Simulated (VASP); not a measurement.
# TePb4Se2S (P1) in VASP: single point with PBE

Aim: the single point of TePb4Se2S with PBE.

Program: VASP 6.6.1. These are calculated values, not measurements. Logs are shortened: lines on timing, memory, paths and dates and some standing lists are left out, and cuts for length are marked.

### Step 1. Starting point

The typed cell holds 32 atoms: a = 6.253 Å, b = 12.571 Å, c = 12.616 Å, α = 89.66°, β = 89.73°, γ = 89.70°.

The cell was built by a generator and needn't be a form met in nature.

### Step 2. Single point, PBE

The input, INCAR:

```
  PREC = Accurate
  ENCUT = 520
  EDIFF = 1E-7
  ISMEAR = -1
  SIGMA = 0.01
  LREAL = Auto
  LASPH = T
  NELM = 60
  ALGO = Normal
  ISIF = 2
  LWAVE = F
  LCHARG = F
  GGA = PE
  NBANDS = 182
```

The input, KPOINTS:

```
Automatic mesh
0
Gamma
  1 1 1
```

The input, POSCAR:

```
TePb4Se2S
1.0
    6.2526300000      0.0163600000      0.0147100000
    0.0327200000     12.5711500000      0.0371700000
    0.0294200000      0.0371700000     12.6160200000
S Se Te Pb
4 8 4 16
Direct
    0.4847200000      0.9914200000      0.4946700000
    0.4811000000      0.4955700000      0.9935600000
    0.0208100000      0.5007000000      0.2442200000
    0.9847000000      0.7444600000      0.4924500000
    0.4986600000      0.9938900000      0.9927200000
    0.4983200000      0.2484800000      0.7465400000
    0.0004100000      0.9976400000      0.7462100000
    0.0010200000      0.2448300000      0.4989500000
    0.4985200000      0.7466400000      0.2482700000
    0.9992600000      0.7471200000      0.9948700000
    0.4943300000      0.4957700000      0.4936600000
    0.9970300000      0.4978300000      0.7446600000
    0.5015500000      0.2477600000      0.2472900000
    0.9960900000      0.9978900000      0.2474400000
    0.9961800000      0.2485200000      0.9976800000
    0.4984200000      0.7475500000      0.7464800000
    0.0074600000      0.9925000000      0.9935000000
    0.0019000000      0.2663200000      0.2594400000
    0.4963200000      0.9933100000      0.2649500000
    0.4972500000      0.2629000000      0.9936400000
    0.0244700000      0.9993200000      0.5064500000
    0.0004800000      0.2530200000      0.7428400000
    0.5040500000      0.0064300000      0.7556900000
    0.5035800000      0.2545700000      0.5054800000
    0.0224800000      0.5070600000      0.0121400000
    0.9990700000      0.7407400000      0.2632700000
    0.4843400000      0.5050300000      0.2554500000
    0.5056000000      0.7549700000      0.0069900000
    0.0009800000      0.5112700000      0.5060000000
    0.9994700000      0.7502100000      0.7541900000
    0.4952300000      0.4934900000      0.7650300000
    0.5181200000      0.7605800000      0.4941400000
```

Potentials or basis: VASP PAW PBE potentials, release 64 (S, Se, Te, Pb_d).

The run is started by

```sh
cat potpaw_PBE.64/S/POTCAR potpaw_PBE.64/Se/POTCAR potpaw_PBE.64/Te/POTCAR potpaw_PBE.64/Pb_d/POTCAR > POTCAR
mpirun -np 1 vasp_gam > vasp.out
```

OUTCAR:

```text
PREC = Accurate
   ENCUT = 520
   EDIFF = 1E-7
   ISMEAR = -1
   LREAL = Auto
   LASPH = T
   NELM = 60
   ISIF = 2
   GGA = PE

 ion  position               nearest neighbor table
   1  0.485  0.991  0.495-  21 2.88  19 2.90  32 2.91  23 3.30  24 3.31  21 3.38
   2  0.481  0.496  0.994-  25 2.88  31 2.88  20 2.93  28 3.27  27 3.31  25 3.40
   3  0.021  0.501  0.244-  27 2.90  25 2.93  18 2.95  26 3.03  29 3.31  27 3.36
   4  0.985  0.744  0.492-  26 2.89  32 2.92  29 2.94  21 3.22  30 3.31  32 3.34
   5  0.499  0.994  0.993-  23 2.99  28 3.01  17 3.07  17 3.18  20 3.38  19 3.43
   6  0.498  0.248  0.747-  24 3.04  23 3.04  31 3.09  22 3.11  20 3.12  22 3.14
[... 10 lines left out ...]
  17  0.007  0.992  0.993-   5 3.07  10 3.09   7 3.12   5 3.18  14 3.21  15 3.22
  18  0.002  0.266  0.259-   3 2.95   8 3.03  13 3.13  13 3.14  15 3.31  14 3.38
  19  0.496  0.993  0.265-   1 2.90   9 3.11  14 3.13  14 3.14  13 3.21   5 3.43  32 4.10
  20  0.497  0.263  0.994-   2 2.93   6 3.12  15 3.12  15 3.14  13 3.20   5 3.38  31 4.08
  21  0.024  0.999  0.506-   1 2.88   7 3.03   8 3.09   4 3.22  14 3.27   1 3.38
  22  0.000  0.253  0.743-  12 3.08   8 3.08   6 3.11   6 3.14   7 3.21  15 3.22
  23  0.504  0.006  0.756-   5 2.99   6 3.04   7 3.11   7 3.15  16 3.26   1 3.30
  24  0.504  0.255  0.505-  11 3.04   6 3.04   8 3.11   8 3.15  13 3.26   1 3.31
  25  0.022  0.507  0.012-   2 2.88   3 2.93  10 3.03  15 3.26  12 3.38   2 3.40
  26  0.999  0.741  0.263-   4 2.89   3 3.03   9 3.13   9 3.14  14 3.24  10 3.39
  27  0.484  0.505  0.255-   3 2.90  11 3.01   9 3.04  13 3.24   2 3.31   3 3.36
  28  0.506  0.755  0.007-   5 3.01   9 3.05  10 3.09  10 3.17   2 3.27  16 3.29
  29  0.001  0.511  0.506-   4 2.94  12 3.01  11 3.09  11 3.18   3 3.31   8 3.35
  30  0.999  0.750  0.754-  10 3.04   7 3.11  16 3.12  16 3.14  12 3.18   4 3.31
  31  0.495  0.493  0.765-   2 2.88   6 3.09  12 3.13  12 3.15  16 3.20  11 3.42  20 4.08
  32  0.518  0.761  0.494-   1 2.91   4 2.92   9 3.11  16 3.19  11 3.33   4 3.34  19 4.10

  LATTYP: Found a triclinic cell.
 ALAT       =    14.0696028429
 B/A-ratio  =     1.2621167234
 C/A-ratio  =     0.4444097517
 COS(alpha) =     0.0003661542
 COS(beta)  =     0.4490793534
 COS(gamma) =     0.6289597568

  Lattice vectors:

 A1 = (  -6.2853500000, -12.5875100000,  -0.0518800000)
 A2 = (  -0.0033000000, -12.5339800000,  12.5788500000)
 A3 = (  -6.2526300000,  -0.0163600000,  -0.0147100000)

Analysis of symmetry for initial positions (statically):
=====================================================================
 Subroutine PRICEL returns:
 Original cell was already a primitive cell.

 Routine SETGRP: Setting up the symmetry group for a
 triclinic supercell.

 Subroutine GETGRP returns: Found  1 space group operations
 (whereof  1 operations were pure point group operations)
 out of a pool of  2 trial point group operations.

The static configuration has the point symmetry C_1 .
[... 161 lines left out ...]
   NUPDOWN=      -1.0000    fix difference up-down
   EMIN   =  10.00;   EMAX   =-10.00  energy-range for DOS
   EFERMI =   0.00;   METHOD = LEGACY
   ISMEAR =    -1;   SIGMA  =   0.01  broadening in eV -4-tet -1-fermi 0-gaus
   EFERMI_NEDOS =   21; number of points for ismear=-14 and -15
   IALGO  =     38    algorithm
   IMIX   =      4    mixing-type and parameters
     AMIX     =   0.40;   BMIX     =  1.00
     AMIX_MAG =   1.60;   BMIX_MAG =  1.00
  volume/ion in A,a.u.               =      30.99       209.12
  Fermi-wavevector in a.u.,A,eV,Ry     =   1.122900  2.121974 17.155652  1.260905
  Thomas-Fermi vector in A             =   2.259563
   LORBIT       =      0    0 simple, 1 ext, 2 COOP (PROOUT), +10 PAW based schemes
   GGA     = PE    functional components
   LHFCALC =     F    Hartree Fock is set to
   AEXX    =    0.0000 exact exchange contribution
   IVDW    =     0    specifies the selected vdW correction
   LEPSILON=     F    determine dielectric tensor
   LRPA    =     F    only Hartree local field effects (RPA)
 non-spin polarized calculation
  energy-cutoff  :      520.00
  volume of cell :      991.63
 maximum number of plane-waves:     13341
 NGX is ok and might be reduce to    48
   NGX = 23   NGY = 47   NGZ = 47

 number of electron     320.0000006 magnetization

 Free energy of the ion-electron system (eV)
  ---------------------------------------------------
  ext. energy  EPLUGINS =         0.00000000
  ---------------------------------------------------
  free energy    TOTEN  =      -147.06570118 eV

  energy without entropy =     -147.06570118  energy(sigma->0) =     -147.06570118

 E-fermi :   4.4823     XC(G=0):  -9.2284

 val. band max:        4.2214509832   @ k =   0.0000   0.0000   0.0000
 cond. band min:       6.1044540679   @ k =   0.0000   0.0000   0.0000
 fundamental gap:      1.8830030848
 Fermi energy:         4.4822846049

 k-point     1 :       0.0000    0.0000    0.0000
  band No.  band energies     occupation
      1     -12.1553      2.00000
      2     -12.1437      2.00000
      3     -12.1391      2.00000
      4     -12.1203      2.00000
      5     -12.1094      2.00000
      6     -12.1068      2.00000
[... 164 lines left out ...]
    171       6.9427      0.00000
    172       7.0352      0.00000
 [bands above 172 left out]

------------------------ aborting loop because EDIFF is reached ----------------------------------------

  FORCE on cell =-STRESS in cart. coord.  units (eV):
  Direction    XX          YY          ZZ          XY          YZ          ZX
  --------------------------------------------------------------------------------------
  -------------------------------------------------------------------------------------
  Total     -114.3400617     29.3324159     28.4357135     -0.4113075     -0.1031307     -0.3982814
  in kB     -184.7387520     47.3922598     45.9434614     -0.6645477     -0.1666278     -0.6435016
  external PRESSURE =     -30.4676769 kB  Pullay stress =       0.0000000 kB

 VOLUME and BASIS-vectors are now :
 -----------------------------------------------------------------------------
  energy-cutoff  :      520.00
  volume of cell :      991.63
      direct lattice vectors                 reciprocal lattice vectors
     6.252630000  0.016360000  0.014710000     0.159934661 -0.000415176 -0.000371737
     0.032720000 12.571150000  0.037170000    -0.000207588  0.079548449 -0.000233886
     0.029420000  0.037170000 12.616020000    -0.000185869 -0.000233886  0.079265423

 POSITION                                       TOTAL-FORCE (eV/Angst)
 -----------------------------------------------------------------------------------
      3.07777     12.48961      6.28475         0.255175      0.093550      0.286646
      3.05359      6.27469     12.56027         0.164893      0.306751      0.318558
      0.15369      6.30379      3.10000        -0.049492      0.060900     -0.016147
      6.19581      9.39313      6.25492         0.202443      0.238416      0.016257
      3.17966     12.53940     12.56845         0.190404     -0.019769      0.041090
      3.14590      3.15958      9.43493         0.029030      0.036927     -0.251543
[... 24 lines left out ...]
      3.13514      6.24027      9.67726         0.014624      0.142280     -0.322177
      3.27904      9.58821      6.26997        -0.307121     -0.227519      0.025862
 -----------------------------------------------------------------------------------
    total drift:                               -0.033135     -0.033819     -0.002920

  FREE ENERGIE OF THE ION-ELECTRON SYSTEM (eV)
  ---------------------------------------------------
  free  energy   TOTEN  =      -147.0657011762 eV

  energy  without entropy=     -147.0657011761  energy(sigma->0) =     -147.06570118
```

stdout:

```text
POSCAR found type information on POSCAR S SeTePb
 POSCAR found :  4 types and      32 ions
 scaLAPACK will be used
 LDA part: xc-table for (Slater+PW92), standard interpolation
 POSCAR, INCAR and KPOINTS ok, starting setup
 FFT: planning ... GRIDC
 FFT: planning ... GRID_SOFT
 FFT: planning ... GRID
 WAVECAR not read
 entering main loop
```

Run time: 6.7 min. Hardware: 1 thread of AMD EPYC 7R43 (Zen 3), shared host; peak memory 0.81 GiB.

What came out:

```
Free energy            : -147.0657 eV
Pressure               : -3.0 GPa
Largest force          : 0.579 eV/Å
Band gap on the k mesh : 1.88 eV, direct
```

Forces on the atoms (eV/Å):
```
S    0.255  0.094  0.287
S    0.165  0.307  0.319
S   -0.049  0.061 -0.016
S    0.202  0.238  0.016
Se   0.190 -0.020  0.041
Se   0.029  0.037 -0.252
Se   0.103  0.281  0.051
Se   0.123 -0.018  0.159
Se  -0.010 -0.296  0.171
Se   0.153  0.041  0.340
Se   0.091  0.340  0.199
Se   0.009 -0.184  0.378
Te  -0.029  0.499  0.294
Te   0.004 -0.145  0.250
Te   0.073  0.164 -0.225
Te   0.071 -0.018 -0.037
Pb  -0.135  0.022  0.031
Pb   0.006 -0.320 -0.182
Pb  -0.022  0.113 -0.304
Pb  -0.056 -0.249  0.159
Pb  -0.374 -0.134 -0.172
Pb  -0.031  0.010  0.134
Pb  -0.084 -0.177 -0.121
Pb  -0.067 -0.102 -0.144
Pb  -0.339 -0.156 -0.239
Pb  -0.020  0.181 -0.212
Pb   0.297 -0.103 -0.098
Pb  -0.117 -0.092 -0.205
Pb  -0.098 -0.214 -0.158
Pb  -0.049 -0.077 -0.166
Pb   0.015  0.142 -0.322
Pb  -0.307 -0.228  0.026
```

Levels at points of the mesh, in eV from the valence-band top:
| k point | band 158 | band 159 | band 160 | band 161 | band 162 | band 163 |
| --- | --- | --- | --- | --- | --- | --- |
| (0.00, 0.00, 0.00) | -0.16 | -0.06 | 0.00 | 1.88 | 1.95 | 1.98 |

Caveat: the k mesh is coarse (spacing up to 1.00 Å⁻¹), so the values aren't converged; spin-orbit coupling is left out, which as a rule narrows the gap of such compounds by several tenths of an eV; an odd mesh through Γ misses points on the zone boundary, where band edges often lie.
